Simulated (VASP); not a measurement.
# VS2 in VASP: band structure with PBE+D3(BJ)

Aim: the band structure of VS2 with PBE+D3(BJ).

Program: VASP 6.6.1. These are calculated values, not measurements. Logs are shortened: lines on timing, memory, paths and dates and some standing lists are left out, and cuts for length are marked.

### 1 Starting point

The cell holds a slab with vacuum, 3 atoms: a = 3.138 Å, b = 3.138 Å, c = 20.840 Å, α = 90.00°, β = 90.00°, γ = 120.00°.

### 2 Band structure, PBE+D3(BJ), collinear spin, ferromagnetic start

Contents of INCAR:

```
ALGO = Normal
AMIX = 0.2
AMIX_MAG = 0.8
BMIX = 1E-4
BMIX_MAG = 1E-4
DIPOL = 0.5 0.5 0.500
EDIFF = 1E-6
ENCUT = 520
GGA = PE
IDIPOL = 3
ISIF = 2
ISMEAR = 0
ISPIN = 2
IVDW = 12
LASPH = T
LCHARG = F
LDIPOL = T
LMAXMIX = 4
LORBIT = 11
LREAL = F
LVACPOTAV = T
LVHAR = T
LWAVE = F
MAGMOM = 0 0 2
NBANDS = 24
NELM = 150
PREC = Accurate
SIGMA = 0.03
```

Contents of KPOINTS:

```
k-points
0
Gamma
  12 12 1
```

Contents of POSCAR:

```
VS2                                     
1.0
    3.1384330735     -0.0000000002      0.0000000000
   -1.5692165322      2.7179627690      0.0000000000
    0.0000000000      0.0000000000     20.8404779300
  S               V             
     2     1
Direct
     0.6666666699999979    0.3333333400000029    0.4290603994307655
     0.3333333300000021    0.6666666599999971    0.5709396005692345
     0.0000000000000000    0.0000000000000000    0.5000000000000000
```

Contents of KPOINTS_OPT:

```
explicit points
67
Reciprocal
 0.0000000000  0.0000000000  0.0000000000 1
 0.0357142900  0.0000000000  0.0000000000 1
 0.0714285700  0.0000000000  0.0000000000 1
 0.1071428600  0.0000000000  0.0000000000 1
 0.1428571400  0.0000000000  0.0000000000 1
 0.1785714300  0.0000000000  0.0000000000 1
 0.2142857100  0.0000000000  0.0000000000 1
 0.2500000000  0.0000000000  0.0000000000 1
 0.2857142900  0.0000000000  0.0000000000 1
 0.3214285700  0.0000000000  0.0000000000 1
 0.3571428600  0.0000000000  0.0000000000 1
 0.3928571400  0.0000000000  0.0000000000 1
 0.4285714300  0.0000000000  0.0000000000 1
 0.4642857100  0.0000000000  0.0000000000 1
 0.5000000000  0.0000000000  0.0000000000 1
 0.4791666700  0.0416666700  0.0000000000 1
 0.4583333300  0.0833333300  0.0000000000 1
 0.4375000000  0.1250000000  0.0000000000 1
 0.4166666700  0.1666666700  0.0000000000 1
 0.3958333300  0.2083333300  0.0000000000 1
 0.3750000000  0.2500000000  0.0000000000 1
 0.3541666700  0.2916666700  0.0000000000 1
 0.3333333300  0.3333333300  0.0000000000 1
 0.3137254900  0.3137254900  0.0000000000 1
 0.2941176500  0.2941176500  0.0000000000 1
 0.2745098000  0.2745098000  0.0000000000 1
 0.2549019600  0.2549019600  0.0000000000 1
 0.2352941200  0.2352941200  0.0000000000 1
 0.2156862700  0.2156862700  0.0000000000 1
 0.1960784300  0.1960784300  0.0000000000 1
 0.1764705900  0.1764705900  0.0000000000 1
 0.1568627500  0.1568627500  0.0000000000 1
 0.1372549000  0.1372549000  0.0000000000 1
 0.1176470600  0.1176470600  0.0000000000 1
 0.0980392200  0.0980392200  0.0000000000 1
 0.0784313700  0.0784313700  0.0000000000 1
 0.0588235300  0.0588235300  0.0000000000 1
 0.0392156900  0.0392156900  0.0000000000 1
 0.0196078400  0.0196078400  0.0000000000 1
 0.0000000000  0.0000000000  0.0000000000 1
 0.0000000000  0.0000000000  0.0000000000 1
 0.0062446000 -0.0031223000  0.0000000000 1
-0.0062446000  0.0031223000  0.0000000000 1
 0.0182134200 -0.0091067100  0.0000000000 1
-0.0182134200  0.0091067100  0.0000000000 1
-0.0000000000  0.0054079800  0.0000000000 1
 0.0000000000 -0.0054079800  0.0000000000 1
-0.0000000000  0.0157732800  0.0000000000 1
 0.0000000000 -0.0157732800  0.0000000000 1
 0.5000000000  0.0000000000  0.0000000000 1
 0.5062446000 -0.0031223000  0.0000000000 1
 0.4937554000  0.0031223000  0.0000000000 1
 0.5182134200 -0.0091067100  0.0000000000 1
 0.4817865800  0.0091067100  0.0000000000 1
 0.5000000000  0.0054079800  0.0000000000 1
 0.5000000000 -0.0054079800  0.0000000000 1
 0.5000000000  0.0157732800  0.0000000000 1
 0.5000000000 -0.0157732800  0.0000000000 1
 0.3333333300  0.3333333300  0.0000000000 1
 0.3395779300  0.3302110300  0.0000000000 1
 0.3270887300  0.3364556300  0.0000000000 1
 0.3515467500  0.3242266200  0.0000000000 1
 0.3151199100  0.3424400400  0.0000000000 1
 0.3333333300  0.3387413100  0.0000000000 1
 0.3333333300  0.3279253500  0.0000000000 1
 0.3333333300  0.3491066100  0.0000000000 1
 0.3333333300  0.3175600500  0.0000000000 1
```

Potentials or basis: VASP PAW PBE potentials, release 64 (S, V_sv).

Started as:

```console
cat potpaw_PBE.64/S/POTCAR potpaw_PBE.64/V_sv/POTCAR > POTCAR
mpirun -np 1 vasp_std > vasp.out
```

OUTCAR:

```text
AMIX = 0.2
   AMIX_MAG = 0.8
   EDIFF = 1E-6
   ENCUT = 520
   GGA = PE
   ISIF = 2
   ISMEAR = 0
   ISPIN = 2
   IVDW = 12
   LASPH = T
   LORBIT = 11
   LREAL = F
   NELM = 150
   PREC = Accurate
 IVDW          = 12

 ion  position               nearest neighbor table
   1  0.667  0.333  0.429-   3 2.34   3 2.34   3 2.34
   2  0.333  0.667  0.571-   3 2.34   3 2.34   3 2.34
   3  0.000  0.000  0.500-   2 2.34   1 2.34   2 2.34   1 2.34   1 2.34   2 2.34

  LATTYP: Found a hexagonal cell.
 ALAT       =     3.1384330735
 C/A-ratio  =     6.6404085867

  Lattice vectors:

 A1 = (   3.1384330735,  -0.0000000002,   0.0000000000)
 A2 = (  -1.5692165322,   2.7179627690,   0.0000000000)
 A3 = (   0.0000000000,   0.0000000000,  20.8404779300)

Analysis of symmetry for initial positions (statically):
=====================================================================
 Subroutine PRICEL returns:
 Original cell was already a primitive cell.

 Routine SETGRP: Setting up the symmetry group for a
 hexagonal supercell.

 Subroutine GETGRP returns: Found 12 space group operations
 (whereof 12 operations were pure point group operations)
 out of a pool of 24 trial point group operations.

The static configuration has the point symmetry D_3d.

Analysis of symmetry for dynamics (positions and initial velocities):
=====================================================================
 Subroutine PRICEL returns:
 Original cell was already a primitive cell.

 Routine SETGRP: Setting up the symmetry group for a
 hexagonal supercell.

 Subroutine GETGRP returns: Found 12 space group operations
 (whereof 12 operations were pure point group operations)
 out of a pool of 24 trial point group operations.

The dynamic configuration has the point symmetry D_3d.

Analysis of structural, dynamic, and magnetic symmetry:
=====================================================================
 Subroutine PRICEL returns:
 Original cell was already a primitive cell.

 Routine SETGRP: Setting up the symmetry group for a
 hexagonal supercell.

 Subroutine GETGRP returns: Found 12 space group operations
 (whereof 12 operations were pure point group operations)
 out of a pool of 24 trial point group operations.

The overall configuration has the point symmetry D_3d.

 Subroutine INISYM returns: Found 12 space group operations
 (whereof 12 operations are pure point group operations),
 and found     1 'primitive' translations

[... 116 lines left out ...]
   LHFCALC =     F    Hartree Fock is set to
   AEXX    =    0.0000 exact exchange contribution
   IVDW    =    12    specifies the selected vdW correction
   LEPSILON=     F    determine dielectric tensor
   LRPA    =     F    only Hartree local field effects (RPA)
 spin polarized calculation
 Gauss-broadening in eV      SIGMA  =   0.03
  energy-cutoff  :      520.00
  volume of cell :      177.77
 maximum number of plane-waves:      4824
 NGX is ok and might be reduce to    24
   NGX = 11   NGY = 11   NGZ = 77

 number of electron      25.0000003 magnetization       0.2352658

 dipolmoment           0.000000      0.000000     -0.000000 electrons x Angstroem

 Free energy of the ion-electron system (eV)
  ---------------------------------------------------
  ext. energy  EPLUGINS =         0.00000000
  ---------------------------------------------------
  free energy    TOTEN  =       -19.81501594 eV

  energy without entropy =      -19.81445453  energy(sigma->0) =      -19.81473524

 E-fermi :  -2.0252     XC(G=0):  -3.5520

 val. band max:       -2.0353425498   @ k =   0.0000   0.0000   0.0000
 cond. band min:      -2.0082675161   @ k =   0.1667   0.1667   0.0000
 fundamental gap:      0.0270750337
 Fermi energy:        -2.0252153883

 spin component 1

 k-point     1 :       0.0000    0.0000    0.0000
  band No.  band energies     occupation
      1     -66.8761      1.00000
      2     -40.6832      1.00000
      3     -40.6832      1.00000
      4     -40.6635      1.00000
      5     -16.5494      1.00000
      6     -15.3494      1.00000
[... 502 lines left out ...]
     23       8.8133      0.00000
     24       9.7429      0.00000
 Fermi energy:        -2.0252153883

 spin component 2

 k-point     1 :       0.0000    0.0000    0.0000
  band No.  band energies     occupation
      1     -66.6238      1.00000
      2     -40.4563      1.00000
      3     -40.4563      1.00000
      4     -40.3672      1.00000
      5     -16.5577      1.00000
      6     -15.3667      1.00000
[... 502 lines left out ...]
     23       8.8312      0.00000
     24       9.7727      0.00000

------------------------ aborting loop because EDIFF is reached ----------------------------------------

 Edisp (eV)   -0.90657

 E8    (eV) :    -0.3887

  FORCE on cell =-STRESS in cart. coord.  units (eV):
  Direction    XX          YY          ZZ          XY          YZ          ZX
  --------------------------------------------------------------------------------------
  -------------------------------------------------------------------------------------
  Total      -0.01503    -0.01503    -0.03278    -0.00000     0.00000    -0.00000
  in kB      -0.13545    -0.13545    -0.29544    -0.00000     0.00000    -0.00000
  external pressure =       -0.19 kB  Pullay stress =        0.00 kB

 VOLUME and BASIS-vectors are now :
 -----------------------------------------------------------------------------
  energy-cutoff  :      520.00
  volume of cell :      177.77
      direct lattice vectors                 reciprocal lattice vectors
     3.138433073 -0.000000000  0.000000000     0.318630341  0.183961313  0.000000000
    -1.569216532  2.717962769  0.000000000     0.000000000  0.367922626  0.000000000
     0.000000000  0.000000000 20.840477930     0.000000000  0.000000000  0.047983544

 POSITION                                       TOTAL-FORCE (eV/Angst)
 -----------------------------------------------------------------------------------
      1.56922      0.90599      8.94182         0.000000     -0.000000      0.001798
      0.00000      1.81198     11.89865        -0.000000      0.000000     -0.001798
      0.00000      0.00000     10.42024         0.000000      0.000000     -0.000000
 -----------------------------------------------------------------------------------
    total drift:                               -0.000000     -0.000000      0.000000

  FREE ENERGIE OF THE ION-ELECTRON SYSTEM (eV)
  ---------------------------------------------------
  free  energy   TOTEN  =       -20.7215893058 eV

  energy  without entropy=      -20.7210279008  energy(sigma->0) =      -20.72130860

 vacuum level on the upper side and lower side of the slab         3.437         3.437

 total charge

# of ion       s       p       d       tot
------------------------------------------
    1        1.368   2.335   0.000   3.703
    2        1.368   2.335   0.000   3.703
    3        2.260   6.266   3.060  11.585
--------------------------------------------------
tot          4.996  10.936   3.060  18.992

 magnetization (x)

# of ion       s       p       d       tot
------------------------------------------
    1       -0.001  -0.019   0.000  -0.019
    2       -0.001  -0.019   0.000  -0.019
    3        0.004   0.002   0.247   0.253
--------------------------------------------------
tot          0.003  -0.035   0.247   0.215
```

Wall time 4.7 min (1 thread of Intel Xeon Platinum 8488C (Sapphire Rapids), shared host); peak memory 0.41 GiB.

Results:

* Free energy: -20.7216 eV
* Band gap along the path: none (metal or under the smearing width)
* Net moment: 0.24 μB per cell
* Site moments: S -0.02; V +0.25 μB
* Valence electrons inside the program's atomic spheres: S 3.70; V 11.59
* Dispersion energy per atom: -0.302 eV
* Work function of the upper face: 5.46 eV
* Work function of the lower face: 5.46 eV

Levels at points of the mesh, in eV from the Fermi level:
Spin up:
```csv
k point,band 11,band 12,band 13,band 14,band 15,band 16
"(0.00, 0.00, 0.00)",-0.19,-0.19,-0.01,0.62,0.62,3.47
"(0.50, 0.00, 0.00)",-2.42,-1.11,-0.92,0.96,1.51,3.30
```
Spin down:
| k point | band 9 | band 10 | band 11 | band 12 | band 13 | band 14 | band 15 | band 16 |
| --- | --- | --- | --- | --- | --- | --- | --- | --- |
| (0.00, 0.00, 0.00) | -2.65 | -2.23 | 0.05 | 0.05 | 0.27 | 0.59 | 0.59 | 3.51 |
| (0.50, 0.00, 0.00) | -3.55 | -2.89 | -2.41 | -1.14 | -0.71 | 1.20 | 1.80 | 3.38 |
